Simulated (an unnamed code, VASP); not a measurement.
**AgBr (Bromargyrite): VASP beside the unnamed code**

Wanted: the spread between two codes on one cell, functional and k mesh. The cell is taken from a series of VASP runs on this material, whose earlier steps may have relaxed, scaled or displaced it; both programs get it as it stands.

Method: plane waves, with VASP 6.6.1 beside it; band structure at HSE06, in the unnamed code.

### 1. Set-up

Symmetry: Fm-3m, No. 225, cubic system. Conventional cell: a = 5.774 Å, b = 5.774 Å, c = 5.774 Å, α = 90.00°, β = 90.00°, γ = 90.00°. Nearest to Ag lie 6 Br at 2.89 Å. Nearest to Br lie 6 Ag at 2.89 Å. Farther neighbours and most contacts between anions are not listed.

### 2. The unnamed code: band structure, HSE06

The unnamed code runs on its default PAW (the set named soft_2) files.

Levels along a path test the potential and the projectors away from the mesh points.

The input, input.yaml:

```yaml
crystal:
  lattice:
    - [0.0, 2.88725, 2.88725]
    - [2.88725, 0.0, 2.88725]
    - [2.88725, 2.88725, 0.0]
  atoms:
    - { symbol: Ag, position: [0.0, 0.0, 0.0] }
    - { symbol: Br, position: [0.5, 0.5, 0.5] }
hamiltonian:
  xc: { exchange: pbe, correlation: pbe, exx: { coeff: 0.25, omega: 0.2 } }
  pseudopotentials: { kind: paw }
kpoints:
  mp_grid: { grid: [4, 4, 4] }
  band_path:
    path:
      - [0.0, 0.0, 0.0]
      - [0.5, 0.0, 0.5]
      - [0.5, 0.22222, 0.72222]
      - [0.40278, 0.34722, 0.75]
      - [0.125, 0.125, 0.25]
      - [0.27778, 0.27778, 0.27778]
      - [0.5, 0.5, 0.5]
      - [0.55556, 0.38889, 0.55556]
      - [0.58333, 0.25, 0.66667]
      - [0.5, 0.30556, 0.69444]
      - [0.48611, 0.48611, 0.52778]
      - [0.625, 0.25, 0.625]
      - [0.5, 0.0, 0.5]
    npoints: 1
scf:
  occupations: { method: gaussian, width: 0.03 }
  n_extra_bands: 7
output:
  forces: true
  stress: true
  eigenvalues: true
  write_density: true
  write_potential: true
  elf: true
  volumetric_format: npy
```

The run is started by

```sh
$ dft run input.yaml --threads 4 --pin off --max-ram 9216MiB --backend cpu --events-out ev --progress --plain --runs-dir out
```

Numbers of over 12 decimals in the logs are rounded to 6 here.

Output:

```text
Warning: output.stress: scf.convergence.dr2_threshold = 1e-7 eV (the SCF's general default) is looser than the 2e-10 eV advised for a printed stress (1e-10 eV for each atom of the cell: 2). What an SCF threshold leaves in a stress goes as its square root, and in the free energy as the threshold itself, and one threshold admits the most on a small cell: [figures from the program's tests cut] Set scf.convergence.dr2_threshold to 2e-10 eV or tighter. The threshold is an SCF's pass mark: one that does not reach it within its budget of iterations ends unconverged, or closes short of it on a stop that the run arms, and scf.convergence.dr2_threshold's page says what that costs each kind of run
Warning: output.stress: scf.exx.energy_threshold = 1e-6 eV is looser than the 2e-8 eV advised for a stress under a hybrid functional (1e-8 eV for each atom of the cell: 2). Every SCF of the exchange loop can meet its threshold on dr2 while the loop round them stops early: no threshold on dr2 bounds what that leaves in the stress. Set scf.exx.energy_threshold to 2e-8 eV or tighter. The threshold is the loop's pass mark: a loop that does not reach it within its budget of cycles ends unconverged, and scf.exx.energy_threshold's page has the law
scf.n_extra_bands = 7 over 13 filled bands (N_el = 26.0): the run solves 20 bands
Engine: dft, aarch64-unknown-linux-gnu
Pseudopotentials: kind: paw
Pseudopotential: Ag, paw, valence charge 19, recommended cutoff 420 eV (normal), Ag.paw
Pseudopotential: Br, paw, valence charge 7, recommended cutoff 420 eV (normal), Br.paw
Functional definition: unnamed
  parameter a_1 = 0.25
  parameter omega_1 = 0.2/angstrom
  exchange = pbe_x + (-a_1)*pbe_x_sr(omega_1) + a_1*exact_x_sr(omega_1)
  correlation = pbe_c
Crystal: 2 atoms, lattice volume = 48.137 Å³
Basis set: ecut = 420 eV, 941 PW (Γ), exchange–correlation on 60×60×60 points (8 copies of the dense FFT grid, shifted against one another)
Bands: 20, of which v1, the nominal top of the filled ones, is band 13 counted from 1 (12 counted from 0)
Symmetry: 48 space group operations
Space group: Fm-3m (ITA 225), of the structure as read, at distance tolerance 3.6e-5 Å
k-points: 8 of 64
Non-local potential: Ag, projectors of the file, l = 0: 3, l = 1: 2, l = 2: 2, l = 3: 1
Non-local potential: Br, projectors of the file, l = 0: 2, l = 1: 2, l = 2: 2
PAW form: soft (Blöchl's): semilocal exchange-correlation on the pseudo side does not see the compensation charge
PAW frozen core: Ag, regenerated for the run's functional, and the local potential with it (the file was generated under x = pbe(κ = 0.804, μ = 0.219515), c = pbe(β = 0.066725))
PAW frozen core: Br, regenerated for the run's functional, and the local potential with it (the file was generated under x = pbe(κ = 0.804, μ = 0.219515), c = pbe(β = 0.066725))
PAW one-centre angular grid: Ag, 590 points (default); XC on 96 Gauss nodes
PAW one-centre angular grid: Br, 110 points (default); XC on 64 Gauss nodes
Initial density: superposition of atomic densities (neutral atoms: chi_scale 0, normalization atom), corrected by the library's trained network
Initial wavefunctions: pseudopotential atomic-orbital guess
Functional: x = pbe(κ = 0.804, μ = 0.219515), c = pbe(β = 0.066725), warm-up for x = pbe(κ = 0.804, μ = 0.219515) + 0.25 (exact − pbe) at short range (hse, ω = 0.2 Å⁻¹), c = pbe(β = 0.066725)
SCF iter   1: F=—  HF=-10374.332579 eV  |F-HF|=—  |Δ(HF+E_count)|=         —  Δρ=1.41e-3  dr2=7.44e-4  ethr=1.77e-3  ⟨swp⟩=10.0  Hψ=760  notcnv=0
preconditioner: auto → none  [insulator: Δε(μ)=0.655 eV  Ē_g=13.211 eV  σ=0.030 eV  W_gap=1.00  n_scr=14 (ndim 8)  ℏωp=22.7 eV  f_vac=0.025  D(μ)=0.00/eV (n_scr^D=0)]
iter 2 solved again at ethr=2.21e-7 eV; its pass at ethr=2.86e-6 eV (dr2=5.75e-5 eV) is discarded
SCF iter   2: F=—  HF=-10374.332686 eV  |F-HF|=—  |Δ(HF+E_count)|=   1.07e-4  Δρ=3.98e-4  dr2=5.75e-5  ethr=2.21e-7  ⟨swp⟩=2.2  Hψ=702  notcnv=0  defer=1
SCF iter   3: F=-10374.332696 eV  HF=-10374.332693 eV  |F-HF|=3.71e-6  |Δ(HF+E_count)|=   6.21e-6  Δρ=1.90e-4  dr2=1.08e-5  ethr=2.21e-7  ⟨swp⟩=3.0  Hψ=313  notcnv=0
SCF 1 stopped early in 3 iterations: F = -10374.332696 eV  dr2 = 1.08e-5
  greatest PAW one-centre occupation: 1.000 electrons in one spin orbital (limit 2), on the Ag atom at site 0 (counted from 0), in its partial waves of l = 0
Initial density: handed on by an earlier stage of this run
Initial wavefunctions: those handed on with the density
Functional: x = pbe(κ = 0.804, μ = 0.219515) + 0.25 (exact − pbe) at short range (hse, ω = 0.2 Å⁻¹), c = pbe(β = 0.066725)
Exchange kernel: α = 0.2500, screened, ω = 0.2000 Å⁻¹, Wigner–Seitz truncation, v(0) = 1106.4153 eV·Å³, q-mesh 4×4×4, nearest image of the exchange supercell L = 16.33 Å, pair-density grid 18×18×18, without the augmentation charges, whose exchange is taken in its separable form by FFT convolution over the k-point mesh (sized by the pseudopotential files, 24×24×24 at the most), smooth part of the exact exchange by density-matrix convolution
Frozen-core exchange: fock
SCF iter   1: F=—  HF=-10379.730453 eV  |F-HF|=—  |Δ(HF+E_count)|=         —  Δρ=9.19e-3  dr2=4.10e-2  ethr=4.16e-7  ⟨swp⟩=6.0  Hψ=751  notcnv=0
preconditioner: auto → none  [insulator: Δε(μ)=2.050 eV  Ē_g=15.271 eV  σ=0.030 eV  W_gap=1.00  n_scr=14 (ndim 8)  ℏωp=22.7 eV  f_vac=0.025  D(μ)=0.00/eV (n_scr^D=0)]
SCF iter   2: F=—  HF=-10379.719962 eV  |F-HF|=—  |Δ(HF+E_count)|=   1.05e-2  Δρ=3.75e-3  dr2=4.87e-3  ethr=4.16e-7  ⟨swp⟩=5.0  Hψ=530  notcnv=0
SCF iter   3: F=—  HF=-10379.727240 eV  |F-HF|=—  |Δ(HF+E_count)|=   7.28e-3  Δρ=2.10e-3  dr2=1.67e-3  ethr=4.16e-7  ⟨swp⟩=4.4  Hψ=469  notcnv=0
SCF iter   4: F=—  HF=-10379.726876 eV  |F-HF|=—  |Δ(HF+E_count)|=   3.64e-4  Δρ=7.96e-4  dr2=1.93e-4  ethr=4.16e-7  ⟨swp⟩=3.0  Hψ=344  notcnv=0
SCF iter   5: F=—  HF=-10379.727089 eV  |F-HF|=—  |Δ(HF+E_count)|=   2.13e-4  Δρ=3.56e-4  dr2=5.56e-5  ethr=4.16e-7  ⟨swp⟩=3.1  Hψ=319  notcnv=0
SCF iter   6: F=-10379.727073 eV  HF=-10379.727073 eV  |F-HF|=1.38e-7  |Δ(HF+E_count)|=   1.55e-5  Δρ=2.56e-5  dr2=2.40e-6  ethr=2.05e-7  ⟨swp⟩=3.0  Hψ=314  notcnv=0
SCF 2 stopped early in 6 iterations: F = -10379.727073 eV  dr2 = 2.40e-6
  greatest PAW one-centre occupation: 1.001 electrons in one spin orbital (limit 2), on the Ag atom at site 0 (counted from 0), in its partial waves of l = 1
hybrid outer 1: dexx = +9.598e-3 eV, tail = 2.03e-5 eV
Exchange kernel: α = 0.2500, screened, ω = 0.2000 Å⁻¹, Wigner–Seitz truncation, v(0) = 1106.4153 eV·Å³, q-mesh 4×4×4, nearest image of the exchange supercell L = 16.33 Å, pair-density grid 18×18×18, without the augmentation charges, whose exchange is taken in its separable form by FFT convolution over the k-point mesh (sized by the pseudopotential files, 24×24×24 at the most), smooth part of the exact exchange by density-matrix convolution
Frozen-core exchange: fock
SCF iter   1: F=—  HF=-10379.727365 eV  |F-HF|=—  |Δ(HF+E_count)|=         —  Δρ=5.22e-5  dr2=3.26e-7  ethr=3.90e-7  ⟨swp⟩=4.6  Hψ=454  notcnv=0
preconditioner: auto → none  [insulator: Δε(μ)=2.057 eV  Ē_g=15.179 eV  σ=0.030 eV  W_gap=1.00  n_scr=14 (ndim 8)  ℏωp=22.7 eV  f_vac=0.028  D(μ)=0.00/eV (n_scr^D=0)]
SCF iter   2: F=—  HF=-10379.727365 eV  |F-HF|=—  |Δ(HF+E_count)|=   1.22e-8  Δρ=1.65e-5  dr2=4.76e-8  ethr=1.22e-9  ⟨swp⟩=3.2  Hψ=328  notcnv=0
SCF iter   3: F=-10379.727365 eV  HF=-10379.727365 eV  |F-HF|=2.55e-11  |Δ(HF+E_count)|=   1.57e-8  Δρ=2.92e-6  dr2=1.01e-8  ethr=1.48e-10  ⟨swp⟩=3.1  Hψ=292  notcnv=0  defer=1
SCF 3 converged in 3 iterations: F = -10379.727365 eV  dr2 = 1.01e-8
  Residual-converged pass: ⟨swp⟩=3.0  Hψ=335  notcnv=0  max |occ|·‖R‖ = 2.3e-6 eV (tolerance 2.4e-6 eV)  dr2=1.02e-8  dr2_onsite=2.76e-10  max |Δocc| = 0.0e0
hybrid outer 2: dexx = +2.610e-7 eV, tail = 3.51e-8 eV, Δε = 1.44e-3 eV (about 5.81e-5 eV left of the loop's levels)
NSCF: frozen V_eff on 13 k-points
hybrid SCF converged: 2 outer / 9 inner (+3 warm-up), last move |dexx| = 2.61e-7 eV, tail = 3.51e-8 eV
Stability not checked: this state was not tested for a lower state beside it, because the functional holds exact exchange (a hybrid, or Hartree-Fock), whose exchange loop this test does not read (fock_operator; see scf.lower_state_search)
Free energy (F): -10379.727365 eV
Frozen-core exchange: fock
Harris-Foulkes:  -10379.727365 eV  (|F-HF|=2.55e-11)
Internal energy: -10379.727365 eV  (E = F + TS)
E sigma→0 (E₀):  -10379.727365 eV
Fermi energy:    8.021725 eV
--- Per-component energies (eV) ---
  E_band       = -424.966162
  E_kinetic    = 662.721638
  E_local      = -3358.151982  (includes V_loc(G=0)·N_el)
  E_nonlocal   = 155.233337
  E_hartree    = 1472.591994
  E_xc         = -353.841120
  E_vxc        = -266.653063  (∫ρ·V_xc dr)
  E_exx        = -93.958128  (= α·E_x^exact, valence–valence)
  E_paw        = -6158.179919  (= ΣΔE_a)
  E_vpaw       = -375.386820  (= ΣTr[D̂ρ^β])
  E_aug_tail   = 0.000312  (compensation charges beyond the density's cutoff)
  E_ewald      = -2705.201259
  E_core_change = -0.942241  (= ΣΔE_core)
  E_smearing   = -0.000000  (= −TS)
  E_closure    = 0.000001  (closes the sum)
  Σ components = -10379.727365   (vs F -10379.727365, Δ=-1.82e-12)
--- Forces (eV/Å), atoms counted from 1 ---
  atom   1  Ag    -0.00000000     0.00000000     0.00000000
  atom   2  Br     0.00000000    -0.00000000     0.00000000
  max |Σ_I F_I| component: 1.08e-30 eV/Å
--- Stress (GPa, compression-positive) ---
        1.382796       0.000000       0.000000
        0.000000       1.382796       0.000000
        0.000000       0.000000       1.382796
  P = ⅓ Tr σ = 1.3828 GPa (13.828 kbar)
--- Band table (eV; the first three rows and the last of 8) ---
  k-point 0: bands = [... 9 lower, 3.7171, 5.2297, 5.2297, 5.2297, 9.0500, 18.3368, 18.3368, 18.3368, ... 3 higher]
  k-point 1: bands = [... 9 lower, 3.8557, 4.4412, 6.2447, 6.2447, 11.2299, 15.6268, 16.7338, 16.7338, ... 3 higher]
  k-point 2: bands = [... 9 lower, 4.0038, 4.4942, 6.9926, 6.9926, 12.0372, 15.2386, 15.2386, 15.3139, ... 3 higher]
  k-point 7: bands = [... 9 lower, 4.1053, 4.4018, 4.4018, 5.4156, 12.2423, 15.6669, 16.0535, 16.0535, ... 3 higher]
```

It took 16 s on 4 threads of Arm Neoverse V2, shared host; peak memory 0.61 GiB.

(Continued in part 2 of 2.)

[Lines on the potential files, build, host, timing and source positions are cut from VASP's logs without a mark.]

[Logs are printed without paths, hosts, clocks, repeated set-up lines and the standing remarks that a program may print on its own settings, such as how far it seeks lower states.]

[Hosts, paths, dates, database ids (printed as entryN), source tags and the programs' standing remarks are cut or masked in the printed files.]
